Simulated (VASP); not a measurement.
# K8Be6HO9 (a cell with a defect) in VASP: single point with PBEsol

Aim: the single point of K8Be6HO9 (a cell with a defect) with PBEsol.

Everything below comes from runs of VASP 6.6.1. Logs are shortened: lines on timing, memory, paths and dates and some standing lists are left out, and cuts for length are marked.

### Step 1. The cell of the first run

The cell holds a defect, 24 atoms: a = 6.266 Å, b = 6.266 Å, c = 10.102 Å, α = 101.53°, β = 102.24°, γ = 109.62°.

### Step 2. Single point, PBEsol

File INCAR:

```
ALGO = Normal ; EDIFF = 1E-6
ENCUT = 520 ; GGA = PS
ISIF = 2 ; ISMEAR = -1
LASPH = True ; LCHARG = True
LELF = True ; LREAL = Auto
LVHAR = True ; LWAVE = False
NBANDS = 88 ; NELECT = 140.0
NELM = 100 ; PREC = Accurate
SIGMA = 0.01
```

File KPOINTS:

```
Automatic mesh
0
Gamma
  2 2 2
  0.5 0.5 0.5
```

File POSCAR:

```
K8Be6HO9
1.0
   -5.1210725784     -3.6109043903      0.0060860214
    5.1210725784     -3.6109043903     -0.0060860214
    0.0859751769      3.6109043903      9.4346950180
K Be O H
8 6 9 1
Direct
    0.3305416623      0.5640592779      0.0898173371
    0.9751616456      0.2287775691      0.4034592919
    0.7052337633      0.4383103441      0.9105004272
    0.0569051655      0.7818995767      0.5882436442
    0.5068086706      0.7364908967      0.4205567270
    0.8373197141      0.0797603575      0.0646471788
    0.4844089448      0.2449061479      0.5700222452
    0.2145438105      0.9409026531      0.9286718644
    0.9522600668      0.6929236621      0.2400036912
    0.0526208274      0.3066228329      0.7201597404
    0.4762185646      0.7204371691      0.7662657666
    0.5339960677      0.2726059158      0.2449071727
    0.7704326846      0.0228053508      0.7402283008
    0.2464914939      0.9843667994      0.2453269913
    0.2401909043      0.4901913110      0.6791957173
    0.7382516093      0.4774293242      0.2333396119
    0.8347213369      0.0983718993      0.6035665474
    0.0148958334      0.2439252112      0.8602549509
    0.1531373858      0.8823476806      0.3710147544
    1.0265950994      0.7721747034      0.1150725805
    0.5096513457      0.9814291825      0.7552728238
    0.2860978514      0.2649750511      0.2516160766
    0.5204743461      0.0204139173      0.2396648983
    0.5062188241      0.7223132161      0.9203064390
```

Potentials or basis: VASP PAW PBE potentials, release 64 (K_sv, Be, O, H).

Started as:

```bash
$ cat potpaw_PBE.64/K_sv/POTCAR potpaw_PBE.64/Be/POTCAR potpaw_PBE.64/O/POTCAR potpaw_PBE.64/H/POTCAR > POTCAR
$ mpirun -np 1 vasp_std > vasp.out
```

OUTCAR:

```text
EDIFF = 1E-6
   ENCUT = 520
   GGA = PS
   ISIF = 2
   ISMEAR = -1
   LASPH = True
   LREAL = Auto
   NELECT = 140.0
   NELM = 100
   PREC = Accurate

 ion  position               nearest neighbor table
   1  0.331  0.564  0.090-  18 2.62  23 2.67  20 2.67  22 2.71  12 3.05  14 3.05   5 3.12   8 3.31
                             6 3.45   3 3.45   8 3.67   3 3.69   6 3.79
   2  0.975  0.229  0.403-  17 2.54  23 2.68  22 2.70  19 2.75  15 2.75  12 3.02  10 3.04   6 3.20
                             7 3.23   4 3.40   5 3.54   5 3.70   4 3.77
   3  0.705  0.438  0.911-  20 2.53  21 2.68  18 2.70  13 3.02  11 3.03   6 3.20   7 3.23   1 3.45
                             8 3.59   8 3.64   1 3.69   6 3.74
   4  0.057  0.782  0.588-  19 2.54  15 2.67  21 2.68  17 2.78  11 3.04   8 3.21   7 3.29   5 3.39
                             2 3.40   5 3.64   2 3.77
   5  0.507  0.736  0.421-  17 2.52  19 2.66  23 2.79  22 2.79   1 3.12   7 3.30   4 3.39   2 3.54
                             4 3.64   7 3.67   2 3.70
   6  0.837  0.080  0.065-  20 2.66  22 2.74  18 2.76   3 3.20   2 3.20   8 3.24   1 3.45   8 3.58
                             3 3.74   1 3.79
   7  0.484  0.245  0.570-  19 2.60  17 2.63  15 2.75  21 2.75  13 3.07   3 3.23   2 3.23   4 3.29
                             5 3.30   5 3.67
   8  0.215  0.941  0.929-  20 2.64  18 2.72  21 2.79  11 3.01   4 3.21   6 3.24   1 3.31   6 3.58
                             3 3.59   3 3.64   1 3.67
   9  0.952  0.693  0.240-  16 1.53  20 1.55  19 1.55  14 2.10
  10  0.053  0.307  0.720-  15 1.54  17 1.57  18 1.59  13 2.12   2 3.04
  11  0.476  0.720  0.766-  24 1.52  15 1.60  21 1.61  13 2.26   8 3.01   3 3.03   4 3.04
  12  0.534  0.273  0.245-  16 1.52  23 1.54  22 1.55  14 2.08   2 3.02   1 3.05
  13  0.770  0.023  0.740-  21 1.61  17 1.63  18 1.69  10 2.12  11 2.26   3 3.02   7 3.07
  14  0.246  0.984  0.245-  20 1.64  19 1.66  23 1.67  22 1.68  12 2.08   9 2.10   1 3.05
  15  0.240  0.490  0.679-  10 1.54  11 1.60   4 2.67   7 2.75   2 2.75
  16  0.738  0.477  0.233-  12 1.52   9 1.53
  17  0.835  0.098  0.604-  10 1.57  13 1.63   5 2.52   2 2.54   7 2.63   4 2.78
  18  0.015  0.244  0.860-  10 1.59  13 1.69   1 2.62   3 2.70   8 2.72   6 2.76
  19  0.153  0.882  0.371-   9 1.55  14 1.66   4 2.54   7 2.60   5 2.66   2 2.75
  20  0.027  0.772  0.115-   9 1.55  14 1.64   3 2.53   8 2.64   6 2.66   1 2.67
  21  0.510  0.981  0.755-  11 1.61  13 1.61   3 2.68   4 2.68   7 2.75   8 2.79
  22  0.286  0.265  0.252-  12 1.55  14 1.68   2 2.70   1 2.71   6 2.74   5 2.79
  23  0.520  0.020  0.240-  12 1.54  14 1.67   1 2.67   2 2.68   5 2.79
  24  0.506  0.722  0.920-  11 1.52

  LATTYP: Found a base centered monoclinic cell.
 ALAT       =    10.2421523896
 B/A-ratio  =     0.7051065544
 C/A-ratio  =     1.0446591801
 COS(beta)  =    -0.4716375456

  Lattice vectors:

 A1 = (   5.1210725784,  -3.6109043903,  -0.0060860214)
 A2 = (   5.1210725784,   3.6109043903,  -0.0060860214)
 A3 = (  -5.0350974015,   0.0000000000,   9.4407810394)

Analysis of symmetry for initial positions (statically):
=====================================================================
 Subroutine PRICEL returns:
 Original cell was already a primitive cell.

 Routine SETGRP: Setting up the symmetry group for a
 base centered monoclinic supercell.

 Subroutine GETGRP returns: Found  1 space group operations
 (whereof  1 operations were pure point group operations)
 out of a pool of  4 trial point group operations.

The static configuration has the point symmetry C_1 .

Analysis of symmetry for dynamics (positions and initial velocities):
=====================================================================
 Subroutine PRICEL returns:
 Original cell was already a primitive cell.

 Routine SETGRP: Setting up the symmetry group for a
 base centered monoclinic supercell.

 Subroutine GETGRP returns: Found  1 space group operations
 (whereof  1 operations were pure point group operations)
 out of a pool of  4 trial point group operations.

The dynamic configuration has the point symmetry C_1 .

 Subroutine INISYM returns: Found  1 space group operations
 (whereof  1 operations are pure point group operations),
 and found     1 'primitive' translations

----------------------------------------------------------------------------------------

                                     Primitive cell

  volume of cell :     348.9309

  direct lattice vectors                    reciprocal lattice vectors
[... 61 lines left out ...]

 KPOINTS: Automatic mesh

Automatic generation of k-mesh.
 Grid dimensions read from file:
 generate k-points for:    2    2    2

 Generating k-lattice:

  Cartesian coordinates                     Fractional coordinates (reciprocal lattice)
    -0.048785879 -0.069234733  0.026942511     0.500000000 -0.000000000  0.000000000
     0.048848860 -0.069234733  0.026052799    -0.000000000  0.500000000  0.000000000
     0.000062981  0.000000000  0.052995310     0.000000000  0.000000000  0.500000000

  Length of vectors
     0.088878620  0.088647660  0.052995347

  Shift w.r.t. Gamma in fractional coordinates (k-lattice)
     0.500000000  0.500000000  0.500000000

 Subroutine IBZKPT returns following result:
 ===========================================

 Found      4 irreducible k-points:

 Following reciprocal coordinates:
            Coordinates               Weight
  0.250000  0.250000  0.250000      2.000000
 -0.250000  0.250000  0.250000      2.000000
  0.250000 -0.250000  0.250000      2.000000
 -0.250000 -0.250000  0.250000      2.000000
   k-points           NKPTS =      4   k-points in BZ     NKDIM =      4   number of bands    NBANDS=     88
   number of dos      NEDOS =    301   number of ions     NIONS =     24
   total plane-waves  NPLWV = 184320
   dimension x,y,z NGX =    48 NGY =   48 NGZ =   80
   dimension x,y,z NGXF=    96 NGYF=   96 NGZF=  160
   ions per type =               8   6   9   1
   NGX,Y,Z   is equivalent  to a cutoff of  12.73, 12.73, 13.16 a.u.
   NGXF,Y,Z  is equivalent  to a cutoff of  25.47, 25.47, 26.33 a.u.
 SYSTEM =  unknown system
   PREC   = accura    normal or accurate (medium, high low for compatibility)
   ISTART =      0    job   : 0-new  1-cont  2-samecut
   ICHARG =      2    charge: 1-file 2-atom 10-const
   ISPIN  =      1    spin polarized calculation?
   LNONCOLLINEAR =      F non collinear calculations
   LSORBIT =      F    spin-orbit coupling
   LASPH  =      T    aspherical Exc in radial PAW
   ENCUT  =  520.0 eV  38.22 Ry    6.18 a.u.  11.65 11.65 18.78*2*pi/ulx,y,z
   NELM   =    100;   NELMIN=  2; NELMDL= -5     # of ELM steps
   EDIFF  = 0.1E-05   stopping-criterion for ELM
   LREAL  =      T    real-space projection
   EDIFFG = 0.1E-04   stopping-criterion for IOM
   NSW    =      0    number of steps for IOM
   IBRION =     -1    ionic relax: 0-MD 1-quasi-New 2-CG
   NFREE  =      0    steps in history (QN), initial steepest desc. (CG)
   ISIF   =      2    stress and relaxation
   ISYM   =      2    0-nonsym 1-usesym 2-fastsym
   POTIM  = 0.5000    time-step for ionic-motion
   TEBEG  =    0.0;   TEEND  =   0.0 temperature during run
   PSTRESS=    0.0 pullay stress
   NELECT =     140.0000    total number of electrons
   NUPDOWN=      -1.0000    fix difference up-down
   EMIN   =  10.00;   EMAX   =-10.00  energy-range for DOS
   EFERMI =   0.00;   METHOD = LEGACY
   ISMEAR =    -1;   SIGMA  =   0.01  broadening in eV -4-tet -1-fermi 0-gaus
   EFERMI_NEDOS =   21; number of points for ismear=-14 and -15
   IALGO  =     38    algorithm
   IMIX   =      4    mixing-type and parameters
     AMIX     =   0.40;   BMIX     =  1.00
     AMIX_MAG =   1.60;   BMIX_MAG =  1.00
  volume/ion in A,a.u.               =      14.54        98.11
  Fermi-wavevector in a.u.,A,eV,Ry     =   1.207455  2.281759 19.836587  1.457948
  Thomas-Fermi vector in A             =   2.343092
   LORBIT       =      0    0 simple, 1 ext, 2 COOP (PROOUT), +10 PAW based schemes
   GGA     = PS    functional components
   LHFCALC =     F    Hartree Fock is set to
   AEXX    =    0.0000 exact exchange contribution
   IVDW    =     0    specifies the selected vdW correction
   LEPSILON=     F    determine dielectric tensor
   LRPA    =     F    only Hartree local field effects (RPA)
 non-spin polarized calculation
  energy-cutoff  :      520.00
  volume of cell :      348.93
 maximum number of plane-waves:      9402
 NGX is ok and might be reduce to    48
   NGX = 23   NGY = 23   NGZ = 37

 number of electron     139.9999997 magnetization

 Free energy of the ion-electron system (eV)
  ---------------------------------------------------
  ext. energy  EPLUGINS =         0.00000000
  ---------------------------------------------------
  free energy    TOTEN  =      -123.16694554 eV

  energy without entropy =     -123.16694554  energy(sigma->0) =     -123.16694554

 E-fermi :   3.6743     XC(G=0):  -9.3562

 val. band max:        3.3482768462   @ k =   0.2500   0.2500   0.2500
 cond. band min:       4.4549661976   @ k =   0.2500  -0.2500   0.2500
 fundamental gap:      1.1066893514
 Fermi energy:         3.6742661179

 k-point     1 :       0.2500    0.2500    0.2500
  band No.  band energies     occupation
      1     -28.2540      2.00000
      2     -28.1631      2.00000
      3     -28.1168      2.00000
      4     -28.0024      2.00000
      5     -27.9330      2.00000
      6     -27.9041      2.00000
[... 329 lines left out ...]
     81       7.2372      0.00000
     82       7.3744      0.00000
 [bands above 82 left out]

------------------------ aborting loop because EDIFF is reached ----------------------------------------

  FORCE on cell =-STRESS in cart. coord.  units (eV):
  Direction    XX          YY          ZZ          XY          YZ          ZX
  --------------------------------------------------------------------------------------
  -------------------------------------------------------------------------------------
  Total        8.9666243      6.9828636     10.0801406     -0.0650762     -0.9962552     -0.5836815
  in kB       41.1718206     32.0630369     46.2847251     -0.2988089     -4.5744797     -2.6800757
  external PRESSURE =      39.8398609 kB  Pullay stress =       0.0000000 kB

 VOLUME and BASIS-vectors are now :
 -----------------------------------------------------------------------------
  energy-cutoff  :      520.00
  volume of cell :      348.93
      direct lattice vectors                 reciprocal lattice vectors
    -5.121072578 -3.610904390  0.006086021    -0.097571758 -0.138469465  0.053885022
     5.121072578 -3.610904390 -0.006086021     0.097697720 -0.138469465  0.052105598
     0.085975177  3.610904390  9.434695018     0.000125962  0.000000000  0.105990620

 POSITION                                       TOTAL-FORCE (eV/Angst)
 -----------------------------------------------------------------------------------
      1.20358     -2.90600      0.84598        -0.009304      0.001561     -0.044337
     -3.78760     -2.89046      3.81106        -0.006787     -0.029767     -0.022235
     -1.28865     -0.84150      8.59192         0.014197      0.026719      0.010818
      3.76332     -0.90475      5.54549        -0.020648     -0.006536      0.027289
      1.21238     -2.97085      3.96643         0.006685      0.025267     -0.027251
     -3.87396     -3.07805      0.61454         0.029621     -0.005595      0.026499
[... 16 lines left out ...]
     -2.54024     -1.08769      2.26421        -0.166173      0.037041      0.031298
      1.18576     -1.11297      8.68150         0.013984     -0.043818      0.006245
 -----------------------------------------------------------------------------------
    total drift:                                0.010350     -0.007376     -0.002592

  FREE ENERGIE OF THE ION-ELECTRON SYSTEM (eV)
  ---------------------------------------------------
  free  energy   TOTEN  =      -123.1669455356 eV

  energy  without entropy=     -123.1669455356  energy(sigma->0) =     -123.16694554
```

Run time: 3.1 min. Hardware: 1 thread of Intel Xeon Platinum 8375C at 2.90GHz (Ice Lake), shared host; peak memory 0.47 GiB.

What came out:

```yaml
Free_energy: -123.1669 eV
Largest_force: 0.173 eV/Å
```

Forces in eV/Å, atoms in the order of the input:
```
K   -0.009  0.002 -0.044
K   -0.007 -0.030 -0.022
K    0.014  0.027  0.011
K   -0.021 -0.007  0.027
K    0.007  0.025 -0.027
K    0.030 -0.006  0.026
K   -0.024  0.008  0.012
K   -0.023 -0.005 -0.008
Be  -0.011  0.114  0.014
Be   0.081 -0.005  0.004
Be   0.081  0.120  0.009
Be   0.011 -0.098 -0.059
Be   0.088 -0.089 -0.041
Be  -0.018 -0.005 -0.002
O   -0.059 -0.162  0.001
O    0.008 -0.006 -0.010
O   -0.068  0.095  0.007
O   -0.043  0.064 -0.028
O    0.012 -0.002  0.144
O    0.018 -0.014 -0.167
O   -0.061 -0.017  0.057
O    0.146 -0.003  0.059
O   -0.166  0.037  0.031
H    0.014 -0.044  0.006
```

Caveat: the k points lie up to 0.56 Å⁻¹ apart; the cell carries a net charge on a neutralising background, which shifts energy and pressure; the cell is charged against a uniform background, so pressure and absolute levels hang on convention; the PAW data sets were made with another functional, which shifts forces and pressure a little.
